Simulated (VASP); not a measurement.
A run of VASP 6.6.1 is set up as follows.

INCAR

```
SYSTEM = ZnAg
ALGO = Normal ; EDIFF = 1E-7
ENCUT = 520 ; GGA = PS
ISIF = 2 ; ISMEAR = 0
LASPH = .TRUE. ; LCHARG = .FALSE.
LREAL = .FALSE. ; LWAVE = .FALSE.
NBANDS = 18 ; NELM = 100
PREC = Accurate ; SIGMA = 0.1
```

Contents of KPOINTS:

```
k-points
0
G
  14 14 14
  0 0 0
```

File POSCAR:

```
ZnAg
1.0
    3.1774973574      0.0000000000      0.0000000000
    0.0000000000      3.1774973574      0.0000000000
    0.0000000000      0.0000000000      3.1774973574
Zn Ag
1 1
Direct
    0.5000000000      0.5000000000      0.5000000000
    0.0000000000      0.0000000000      0.0000000000
```

Potentials or basis: VASP PAW PBE potentials, release 64 (Zn, Ag).

Command:

```sh
$ cat potpaw_PBE.64/Zn/POTCAR potpaw_PBE.64/Ag/POTCAR > POTCAR
$ mpirun -np 1 vasp_std > vasp.out
```

**Question.** Predict the band gap on the k mesh.

**Answer.** Zero (an odd number of electrons rules out a gap without spin polarisation).

**Question.** What does it give for the pressure?

**Answer.** -5.6 GPa.

Caveat: the cell stands under tension; the PAW data sets were made with another functional, which shifts forces and pressure a little.

Cost: the PBEsol single point behind this (2 atoms in its input) took 19 s on one MPI rank of Intel Xeon Platinum 8488C (Sapphire Rapids). The host was shared with other jobs, which can slow a run.
